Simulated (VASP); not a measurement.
# PbC2: what each functional gives, and what it costs, part 4 of 9

How does the gap of PbC2 depend on the functional? The cell is invented: it takes the structure of a Materials Project entry for CaC2 (space group 139 there), with some of its atoms replaced by other elements, volume scaled by an estimate. It may not be a known or stable phase. LASPH is on for some levels and off for others; the table marks which.

VASP 6.6.1, plane waves and PAW; the level of theory is named at each step.

Still holding for the runs below: Spin-orbit coupling is off here; with elements this heavy it splits and shifts levels by tenths of an eV or more.

So far, least gap on mesh and path (eV): step 3 (bands, level PBE, k 5×5×5) 1.81; step 4 (bands, level LDA, k 5×5×5) 1.69; step 5 (bands, level PBEsol, k 5×5×5) 1.72; step 6 (bands, level r2SCAN, k 5×5×5) 2.08. The relaxed cell has a = 4.128, c = 6.755 Å (conventional setting).

## 7. Bands with TB-mBJ, k 5×5×5

This step: TB-mBJ; plane waves and PAW (Pb_d, C); invented cell (VASP 6.6.1).

TB-mBJ is a local potential fitted to gaps: it costs far less than a hybrid but gives no energy.

File INCAR:

```
SYSTEM = PbC2
PREC = Accurate
ENCUT = 520
EDIFF = 1E-06
NELM = 150
ISMEAR = 0
SIGMA = 0.02
LREAL = .FALSE.
ALGO = Normal
METAGGA = MBJ
LASPH = .TRUE.
LORBIT = 11
LWAVE = .FALSE.
LCHARG = .FALSE.
KPAR = 4
```

File POSCAR:

```
PbC2
1.0
   -2.0641848795      2.0641848795      3.3773085415
    2.0641848795     -2.0641848795      3.3773085415
    2.0641848795      2.0641848795     -3.3773085415
Pb C
1 2
Direct
    0.0000000000      0.0000000000      0.0000000000
    0.5940435273      0.5940435273      0.0000000000
    0.4059564727      0.4059564727      0.0000000000
```

File KPOINTS:

```
Automatic mesh
0
Gamma
5 5 5
0 0 0
```

File KPOINTS_OPT:

```
Line mode
16
Line-mode
Reciprocal
  0.00000000   0.00000000   0.00000000 GAMMA
  0.00000000   0.00000000   0.50000000 X

  0.00000000   0.00000000   0.50000000 X
 -0.18677800   0.18677800   0.50000000 Y

 -0.18677800   0.18677800   0.50000000 Y
 -0.34338900   0.34338900   0.34338900 S

 -0.34338900   0.34338900   0.34338900 S
  0.00000000   0.00000000   0.00000000 GAMMA

  0.00000000   0.00000000   0.00000000 GAMMA
  0.50000000   0.50000000  -0.50000000 Z

  0.50000000   0.50000000  -0.50000000 Z
  0.34338900   0.65661100  -0.34338900 S1

  0.34338900   0.65661100  -0.34338900 S1
  0.00000000   0.50000000   0.00000000 N

  0.00000000   0.50000000   0.00000000 N
  0.25000000   0.25000000   0.25000000 P

  0.25000000   0.25000000   0.25000000 P
  0.50000000   0.50000000  -0.18677800 Y1

  0.50000000   0.50000000  -0.18677800 Y1
  0.50000000   0.50000000  -0.50000000 Z

  0.00000000   0.00000000   0.50000000 X
  0.25000000   0.25000000   0.25000000 P
```

PAW data sets: Pb_d and C (PBE family, release 64).

The run is started by

```bash
mpirun -np 4 vasp_std
```

Numbers of over 12 decimals in the logs are rounded to 6 here.

Log:

```text
[... set-up lines as in an earlier step ...]
 entering main loop
       N       E                     dE             d eps       ncg     rms          rms(c)
DAV:   1     0.134040051725E+04    0.13404E+04   -0.10859E+04   540   0.150E+03
DAV:   2     0.116054083371E+04   -0.17986E+03   -0.17576E+03   638   0.372E+02
DAV:   3     0.114558698824E+04   -0.14954E+02   -0.14922E+02   694   0.108E+02
DAV:   4     0.114518557340E+04   -0.40141E+00   -0.40116E+00   739   0.217E+01
[...]
DAV:  30     0.115077228950E+04   -0.79132E-05   -0.49182E-11   270   0.700E-05    0.159E-05
DAV:  31     0.115077229093E+04    0.14359E-05   -0.11417E-11   270   0.413E-05    0.806E-06
DAV:  32     0.115077229077E+04   -0.16118E-06   -0.11069E-11   270   0.280E-05
   1 F= 0.11507723E+04 E0= 0.11507723E+04  d E =-.722466E-11
 Start KPOINTS_OPT (optional k-point list driver)
k-point batch [1-18\176]
       N       E                     dE             ncg
DAV:   1     0.838678187983E+03   -0.75106E+04      540
DAV:   2    -0.235286170353E+04   -0.31915E+04      638
DAV:   3    -0.258826461725E+04   -0.23540E+03      638
DAV:   4    -0.259486053017E+04   -0.65959E+01      728
DAV:   5    -0.259510928296E+04   -0.24875E+00      715
DAV:   6    -0.259511815740E+04   -0.88744E-02      769
DAV:   7    -0.259511826929E+04   -0.11189E-03      729
DAV:   8    -0.259511827155E+04   -0.22624E-05      627
DAV:   9    -0.259511827173E+04   -0.17932E-06      501
[...]
k-point batch [163-176\176]
       N       E                     dE             ncg
DAV:   1     0.337405275555E+04   -0.10666E+05      420
DAV:   2     0.969912407371E+03   -0.24041E+04      539
DAV:   3     0.814100929526E+03   -0.15581E+03      455
DAV:   4     0.809157749979E+03   -0.49432E+01      622
DAV:   5     0.809006188461E+03   -0.15156E+00      540
DAV:   6     0.809004053556E+03   -0.21349E-02      622
DAV:   7     0.809003978505E+03   -0.75051E-04      568
DAV:   8     0.809003977802E+03   -0.70283E-06      469
```

Elapsed: 25 s, on 4 MPI ranks of Intel Xeon 6975P-C (Granite Rapids), shared host; peak memory 0.88 GiB; 96 s of CPU time.

OUTCAR, selected parts (step 7):

```text
  Total      -47.2526679    -47.2526679    -57.4434134      0.0000000      0.0000000      0.0000000
  in kB    -1315.2520923  -1315.2520923  -1598.9059039      0.0000000      0.0000000      0.0000000
  external PRESSURE =   -1409.8033628 kB  Pullay stress =       0.0000000 kB

 POSITION                                       TOTAL-FORCE (eV/Angst)
 -----------------------------------------------------------------------------------
      0.00000      0.00000      0.00000         0.000000      0.000000     -0.000000
      0.00000      0.00000      4.01254        -0.000000     -0.000000     -1.759425
      0.00000      0.00000      2.74208         0.000000      0.000000      1.759425
 -----------------------------------------------------------------------------------
    total drift:                               -0.000000      0.000000     -0.000000

  FREE ENERGIE OF THE ION-ELECTRON SYSTEM (eV)
  ---------------------------------------------------
  free  energy   TOTEN  =      1150.7722907698 eV

  energy  without entropy=     1150.7722907698  energy(sigma->0) =     1150.77229077

[... 2 parts as in an earlier step ...]

[... 1 further part left out ...]
[key lines of the parts left out:]
E-fermi :   3.9710
```

This functional is a potential without an energy, so its energies, forces and stress mean nothing and are not read.

Electronic bands along the path, in eV, zero at the valence-band top; v1 is the highest filled band, c1 the lowest empty one:

```csv
point,v4,v3,v2,v1,c1,c2
Γ,-4.24,-2.20,-2.20,-0.46,4.41,4.41
0.47 of the way,-4.61,-2.61,-1.81,-0.49,3.56,3.60
X,-5.07,-4.22,-3.14,-0.94,2.85,5.48
0.53 of the way,-5.21,-4.11,-2.70,-0.87,2.96,4.88
Y,-5.50,-3.86,-2.03,-0.75,3.30,3.89
0.53 of the way,-5.76,-3.14,-1.60,-1.03,3.67,3.76
S,-5.84,-2.40,-1.68,-1.46,3.95,3.96
0.47 of the way,-4.79,-1.98,-1.87,0.00,2.97,3.01
Γ,-4.24,-2.20,-2.20,-0.46,4.41,4.41
0.47 of the way,-3.55,-2.54,-2.54,-2.49,4.75,4.75
Z,-6.34,-2.94,-2.94,-1.23,5.84,6.45
0.53 of the way,-6.19,-2.77,-2.50,-1.30,4.89,5.17
S1,-5.84,-2.40,-1.68,-1.46,3.95,3.96
0.53 of the way,-4.87,-2.19,-2.07,-0.92,2.92,3.74
N,-3.79,-3.21,-1.91,-0.49,2.34,3.54
0.47 of the way,-3.75,-3.30,-2.58,-1.87,3.42,4.08
P,-3.74,-3.74,-3.26,-2.80,3.99,3.99
0.47 of the way,-4.44,-3.99,-3.01,-1.58,3.27,4.92
Y1,-5.50,-3.86,-2.03,-0.75,3.30,3.89
0.47 of the way,-6.05,-3.29,-1.69,-1.36,4.39,4.52
Z,-6.34,-2.94,-2.94,-1.23,5.84,6.45
jump to X,-5.07,-4.22,-3.14,-0.94,2.85,5.48
0.47 of the way,-4.48,-4.10,-3.31,-1.53,3.14,5.07
P,-3.74,-3.74,-3.26,-2.80,3.99,3.99
```

Of the projections kept (Pb, C), the largest for each band there; the rest of the weight can lie on other orbitals:

```csv
point,v4,v3,v2,v1,c1,c2
Γ,C 0.97,C 0.90,C 0.90,C 0.67,C 0.90,C 0.90
X,C 0.91,C 0.72,C 0.78,C 0.81,C 0.83,Pb 0.79
Y,C 0.88,C 0.75,C 0.89,C 0.77,C 0.75,Pb 0.80
S,C 0.86,C 0.89,C 0.65,C 0.90,C 0.66,Pb 0.65
Γ,C 0.97,C 0.90,C 0.90,C 0.67,C 0.90,C 0.90
Z,C 0.84,C 0.84,C 0.84,C 0.96,Pb 0.54,Pb 0.75
```

The electronic bands as a text plot (rows in eV; labels by their first letter):

```
    6.2 |                            +++                    ++
    5.6 |       ++                  + ++                    +++
    5.0 |      +  +                +    +            ++    +   +
    4.4 |++   +    +         ++++++      +       +  +  +  +     +
    3.8 | ++++      +++++   + +           +++++++++++   ++      +
    3.2 |    +++  +++   ++++++             +    +    ++++     ++
    2.6 |       ++        +                 ++++
    2.0 |
    1.4 |
    0.8 |
    0.2 |                  **
   -0.4 |*****           **  ***             **
   -1.0 |     ********* *       *     ***  **  *      *********
   -1.6 |  **       ********     *  **   ***    *        **    *
   -2.2 |*** *     *   *** *********    **********   * **  *
   -2.8 |   **** **   *            ******    *   **** *     **  *
   -3.4 |      **    *            *           ********   ***  ***
   -4.0 |*      *****         **** *         ************     ***
   -4.6 | *****            ***              *         *       *
   -5.2 |      *****     **         *      *           *
   -5.8 |           *****            *   **             ***
   -6.4 |       **                    ***                  ***
   -7.0 |*    **  ******       *    **   *        *********   ***
   -7.6 | ****          ******* ****      ********
         Γ       X  Y  S       Γ      Z   S   N    P    Y   Z|X P
```

The gap is 2.34 eV, indirect. Against PBE that is +0.53 eV; this run took 2.0 times the core time.

## 8. Starting orbitals for the hybrid with PBE, k 5×5×5

This step: PBE; plane waves and PAW (Pb_d, C); invented cell (VASP 6.6.1).

A hybrid converges badly from random orbitals, so a cheap semilocal run writes a WAVECAR on the same mesh first.

File INCAR:

```
SYSTEM = PbC2
PREC = Accurate
ENCUT = 520
EDIFF = 1E-05
NELM = 100
ISMEAR = 0
SIGMA = 0.02
LREAL = .FALSE.
ALGO = Normal
GGA = PE
LORBIT = 11
LWAVE = .TRUE.
LCHARG = .FALSE.
KPAR = 4
```

POSCAR is that of step 7.

KPOINTS is that of step 7.

The run is started by

```bash
mpirun -np 4 vasp_std
```

Log:

```text
[... set-up lines as in an earlier step ...]
 entering main loop
       N       E                     dE             d eps       ncg     rms          rms(c)
[... 12 cycles as in an earlier step ...]
DAV:  13    -0.183570428951E+02   -0.11165E-05   -0.22650E-05   523   0.304E-02
   1 F= -.18357043E+02 E0= -.18357043E+02  d E =-.617522E-25
 writing wavefunctions
```

The job ended after 3.6 s (4 MPI ranks; peak memory 0.79 GiB; 13 s of CPU time).

From OUTCAR (step 8):

```text
   NELECT =      22.0000    total number of electrons

 E-fermi :   3.7267

 k-point     1 :       0.0000    0.0000    0.0000
  band No.  band energies     occupation
    ...
      7      -3.7826      2.00000
      8      -0.0387      2.00000
      9       1.3064      2.00000
     10       1.3064      2.00000
     11       3.5871      2.00000
     12       7.5461      0.00000
     13       7.5674      0.00000
     14       7.5674      0.00000
     15       9.1492      0.00000

  Total        0.0251254      0.0251254     -0.0113621      0.0000000      0.0000000      0.0000000
  in kB        0.6993521      0.6993521     -0.3162571      0.0000000      0.0000000      0.0000000
  external PRESSURE =       0.3608157 kB  Pullay stress =       0.0000000 kB

 POSITION                                       TOTAL-FORCE (eV/Angst)
 -----------------------------------------------------------------------------------
      0.00000      0.00000      0.00000        -0.000000     -0.000000      0.000000
      0.00000      0.00000      4.01254         0.000000      0.000000     -0.004893
      0.00000      0.00000      2.74208        -0.000000     -0.000000      0.004893
 -----------------------------------------------------------------------------------
    total drift:                               -0.000000      0.000000     -0.000000

  FREE ENERGIE OF THE ION-ELECTRON SYSTEM (eV)
  ---------------------------------------------------
  free  energy   TOTEN  =       -18.3570428951 eV

  energy  without entropy=      -18.3570428951  energy(sigma->0) =      -18.35704290

[... 9 parts as in an earlier step ...]

[... 8 further parts left out ...]
```

This step gave:

- SCF cycles: 13
- free energy (TOTEN): -18.36 eV
- Fermi energy: 3.727 eV
- pressure: 0.03608 GPa
- valence top at k: 0, 0, 0
- conduction bottom at k: 0.4, 0, 0
- least direct gap at k: -0.2, 0.2, 0.2
- gap on the k-mesh: 2.172 eV
- least direct gap on the k-mesh: 2.618 eV

The run ends at a pressure of 0.04 GPa, with forces up to 0.0049 eV/Å.

## 9. Bands with HSE06, k 5×5×5

This step: HSE06; plane waves and PAW (Pb_d, C); invented cell (VASP 6.6.1).

HSE06 mixes in a quarter of exact exchange at short range, at far higher cost; in semiconductors this cures much of the gap error, while metals seldom gain.

File INCAR:

```
SYSTEM = PbC2
PREC = Accurate
ENCUT = 520
EDIFF = 1E-06
NELM = 100
ISMEAR = 0
SIGMA = 0.02
LREAL = .FALSE.
ALGO = Normal
LHFCALC = .TRUE.
AEXX = 0.25
GGA = PE
HFSCREEN = 0.2
LASPH = .TRUE.
PRECFOCK = Fast
LORBIT = 11
LWAVE = .FALSE.
LCHARG = .FALSE.
KPAR = 4
```

POSCAR is that of step 8.

KPOINTS is that of step 8.

Edit KPOINTS_OPT of step 7 so:

```diff
@@ -1,3 +1,3 @@
 Line mode
-16
+6
 Line-mode
```

The WAVECAR or CHGCAR of an earlier step is read.

The run is started by

```bash
mpirun -np 4 vasp_std
```

Log:

```text
[banner, memory and clock lines left out]
running    4 mpi-ranks, on    1 nodes
[...]
LDA part: xc-table for (Slater+PW92), standard interpolation
 found WAVECAR, reading the header
 POSCAR, INCAR and KPOINTS ok, starting setup
[...]
reading WAVECAR
 the WAVECAR file was read successfully
 initial charge from wavefunction
 entering main loop
       N       E                     dE             d eps       ncg     rms          rms(c)
DAV:   1    -0.214325056072E+02   -0.21433E+02   -0.66593E-01   626   0.950E+00    0.697E-01
DAV:   2    -0.214387284173E+02   -0.62228E-02   -0.40677E-02   736   0.147E+00    0.435E-01
DAV:   3    -0.214380931847E+02    0.63523E-03   -0.23816E-03   821   0.595E-01    0.240E-01
DAV:   4    -0.214377907926E+02    0.30239E-03   -0.27976E-04   817   0.220E-01    0.135E-01
DAV:   5    -0.214377056254E+02    0.85167E-04   -0.95457E-05   715   0.107E-01    0.761E-02
DAV:   6    -0.214376821596E+02    0.23466E-04   -0.22160E-05   709   0.514E-02    0.427E-02
[...]
1 F= -.21437673E+02 E0= -.21437673E+02  d E =-.508610E-15
 Start KPOINTS_OPT (optional k-point list driver)
k-point batch [1-18\66]
       N       E                     dE             ncg
DAV:   1     0.678148216021E+03   -0.10294E+05      548
DAV:   2    -0.286228909244E+04   -0.35404E+04      617
DAV:   3    -0.321166065295E+04   -0.34937E+03      652
DAV:   4    -0.322872682713E+04   -0.17066E+02      697
DAV:   5    -0.322918473509E+04   -0.45791E+00      783
DAV:   6    -0.322920496076E+04   -0.20226E-01      811
DAV:   7    -0.322920538180E+04   -0.42104E-03      727
DAV:   8    -0.322920538907E+04   -0.72623E-05      653
DAV:   9    -0.322920538932E+04   -0.25741E-06      543
[...]
k-point batch [55-66\66]
       N       E                     dE             ncg
DAV:   1     0.492616420363E+04   -0.82933E+04      360
DAV:   2     0.259274078099E+04   -0.23334E+04      416
DAV:   3     0.235855947052E+04   -0.23418E+03      395
DAV:   4     0.234594747259E+04   -0.12612E+02      495
DAV:   5     0.234556270473E+04   -0.38477E+00      546
DAV:   6     0.234554870401E+04   -0.14001E-01      557
DAV:   7     0.234554846694E+04   -0.23707E-03      504
DAV:   8     0.234554846294E+04   -0.39995E-05      415
DAV:   9     0.234554846271E+04   -0.22947E-06      390
```

Elapsed: 11 min, on 4 MPI ranks; peak memory 1.3 GiB; 42 min of CPU time.

OUTCAR, selected parts (step 9):

```text
 POSITION                                       TOTAL-FORCE (eV/Angst)
 -----------------------------------------------------------------------------------
      0.00000      0.00000      0.00000        -0.000000     -0.000000     -0.000000
      0.00000      0.00000      4.01254         0.000000      0.000000     -0.774867
      0.00000      0.00000      2.74208        -0.000000     -0.000000      0.774867
 -----------------------------------------------------------------------------------
    total drift:                                0.000001      0.000000      0.000000

  FREE ENERGIE OF THE ION-ELECTRON SYSTEM (eV)
  ---------------------------------------------------
  free  energy   TOTEN  =       -21.4376733039 eV

  energy  without entropy=      -21.4376733039  energy(sigma->0) =      -21.43767330

[... 1 part as in an earlier step ...]

[... 2 further parts left out ...]
[key lines of the parts left out:]
E-fermi :   3.1886
```

The electronic bands at the labelled points (eV, zero at the valence-band top; v1 is the highest filled band, c1 the lowest empty one):

```csv
point,v4,v3,v2,v1,c1,c2
Γ,-4.39,-2.62,-2.62,-0.26,4.68,4.92
0.40 of the way,-4.76,-3.00,-2.04,-0.29,3.89,3.95
X,-5.44,-5.01,-3.72,-0.75,3.01,5.77
0.40 of the way,-5.55,-4.94,-3.40,-0.73,3.10,5.43
Y,-6.00,-4.58,-2.29,-0.73,3.59,4.17
0.60 of the way,-6.36,-3.59,-1.68,-1.27,3.98,4.16
S,-6.43,-2.87,-2.08,-1.37,4.19,4.32
0.60 of the way,-4.79,-2.36,-2.35,0.00,3.38,3.87
Γ,-4.39,-2.62,-2.62,-0.26,4.68,4.92
0.60 of the way,-4.70,-3.20,-3.20,-2.13,5.56,5.56
Z,-7.05,-3.48,-3.48,-1.01,6.19,6.46
0.60 of the way,-6.81,-3.24,-2.88,-1.15,5.16,5.18
S1,-6.43,-2.87,-2.08,-1.37,4.19,4.32
0.60 of the way,-5.12,-2.45,-2.45,-1.14,3.00,4.14
N,-4.05,-3.48,-2.31,-0.75,2.50,3.80
0.40 of the way,-4.04,-3.68,-2.78,-1.98,3.50,4.33
P,-4.44,-4.44,-3.48,-2.91,4.29,4.29
0.40 of the way,-4.71,-4.58,-3.70,-1.78,3.60,5.11
Y1,-6.00,-4.58,-2.29,-0.73,3.59,4.17
0.40 of the way,-6.61,-4.00,-1.84,-1.25,4.54,4.60
Z,-7.05,-3.48,-3.48,-1.01,6.19,6.46
jump to X,-5.44,-5.01,-3.72,-0.75,3.01,5.77
0.60 of the way,-4.79,-4.47,-4.04,-1.85,3.54,5.12
P,-4.44,-4.44,-3.48,-2.91,4.29,4.29
```

Of the projections kept (Pb, C), the largest for each band there; the rest of the weight can lie on other orbitals:

```csv
point,v4,v3,v2,v1,c1,c2
Γ,C 0.97,C 0.90,C 0.90,C 0.64,Pb 0.95,C 0.90
X,C 0.90,C 0.72,C 0.78,C 0.81,C 0.81,Pb 0.78
Y,C 0.86,C 0.74,C 0.85,C 0.78,C 0.74,Pb 0.78
S,C 0.84,C 0.89,C 0.60,C 0.93,Pb 0.62,C 0.65
Γ,C 0.97,C 0.90,C 0.90,C 0.64,Pb 0.95,C 0.90
Z,C 0.82,C 0.84,C 0.84,C 0.96,Pb 0.50,Pb 1.00
```

The electronic bands as a text plot (rows in eV, shown from -8.0 to 6.5 only; labels by their first letter):

```
    6.2 |                           ++++                    ++
    5.6 |       +++                +                       ++ +
    5.0 |+     +             ++++++     ++          +++    +   ++
    4.4 | +  ++    +  ++                  +++   ++++   ++ +
    3.7 |  ++++     +++ ++  +++           +  +++++  ++  ++     ++
    3.1 |      +++++    +++++              ++         ++      +
    2.5 |                                    +++
    1.9 |
    1.3 |
    0.7 |
    0.1 | *                 ***
   -0.5 |* **   ****      **   *              *         *
   -1.1 |    ***    ******      **  ******  ** *      ** ******
   -1.7 |            ** **                **         *   **    *
   -2.3 | ***       *  ********   **     *  *****   *   *  *    *
   -2.9 |******    *   *       ****     **** *  ****   *
   -3.5 |    ******   *           *******     *** ** **    ****
   -4.1 |      *    **          **            ***** *    **    **
   -4.7 |****     **        ****   *         *     ******     ***
   -5.3 |    ******       **                *         *       *
   -5.9 |          **   **          **    **           **
   -6.5 |            ***                 *               **
   -7.1 |                             ***                  ***
   -7.7 |      ******               **  **         *********  ***
         Γ       X  Y  S       Γ      Z   S   N    P    Y   Z|X P
```

The gap is 2.50 eV, indirect. Against PBE that is +0.69 eV; this run took 50 times the core time, on fewer points of the path.

(Part 4 of 9 ends here.)

[Lines on the potential files, build, host, timing and source positions are cut from VASP's logs without a mark.]

[Logs are printed without paths, hosts, clocks, repeated set-up lines and the standing remarks that a program may print on its own settings, such as how far it seeks lower states.]

[Hosts, paths, dates, database ids (printed as entryN), source tags and the programs' standing remarks are cut or masked in the printed files.]

[A measured line is paired with the nearest computed mode of its activity, which favours agreement.]

[In band tables of VASP the shares of atoms and orbitals are scaled to a sum of 1 inside the atoms' spheres.]
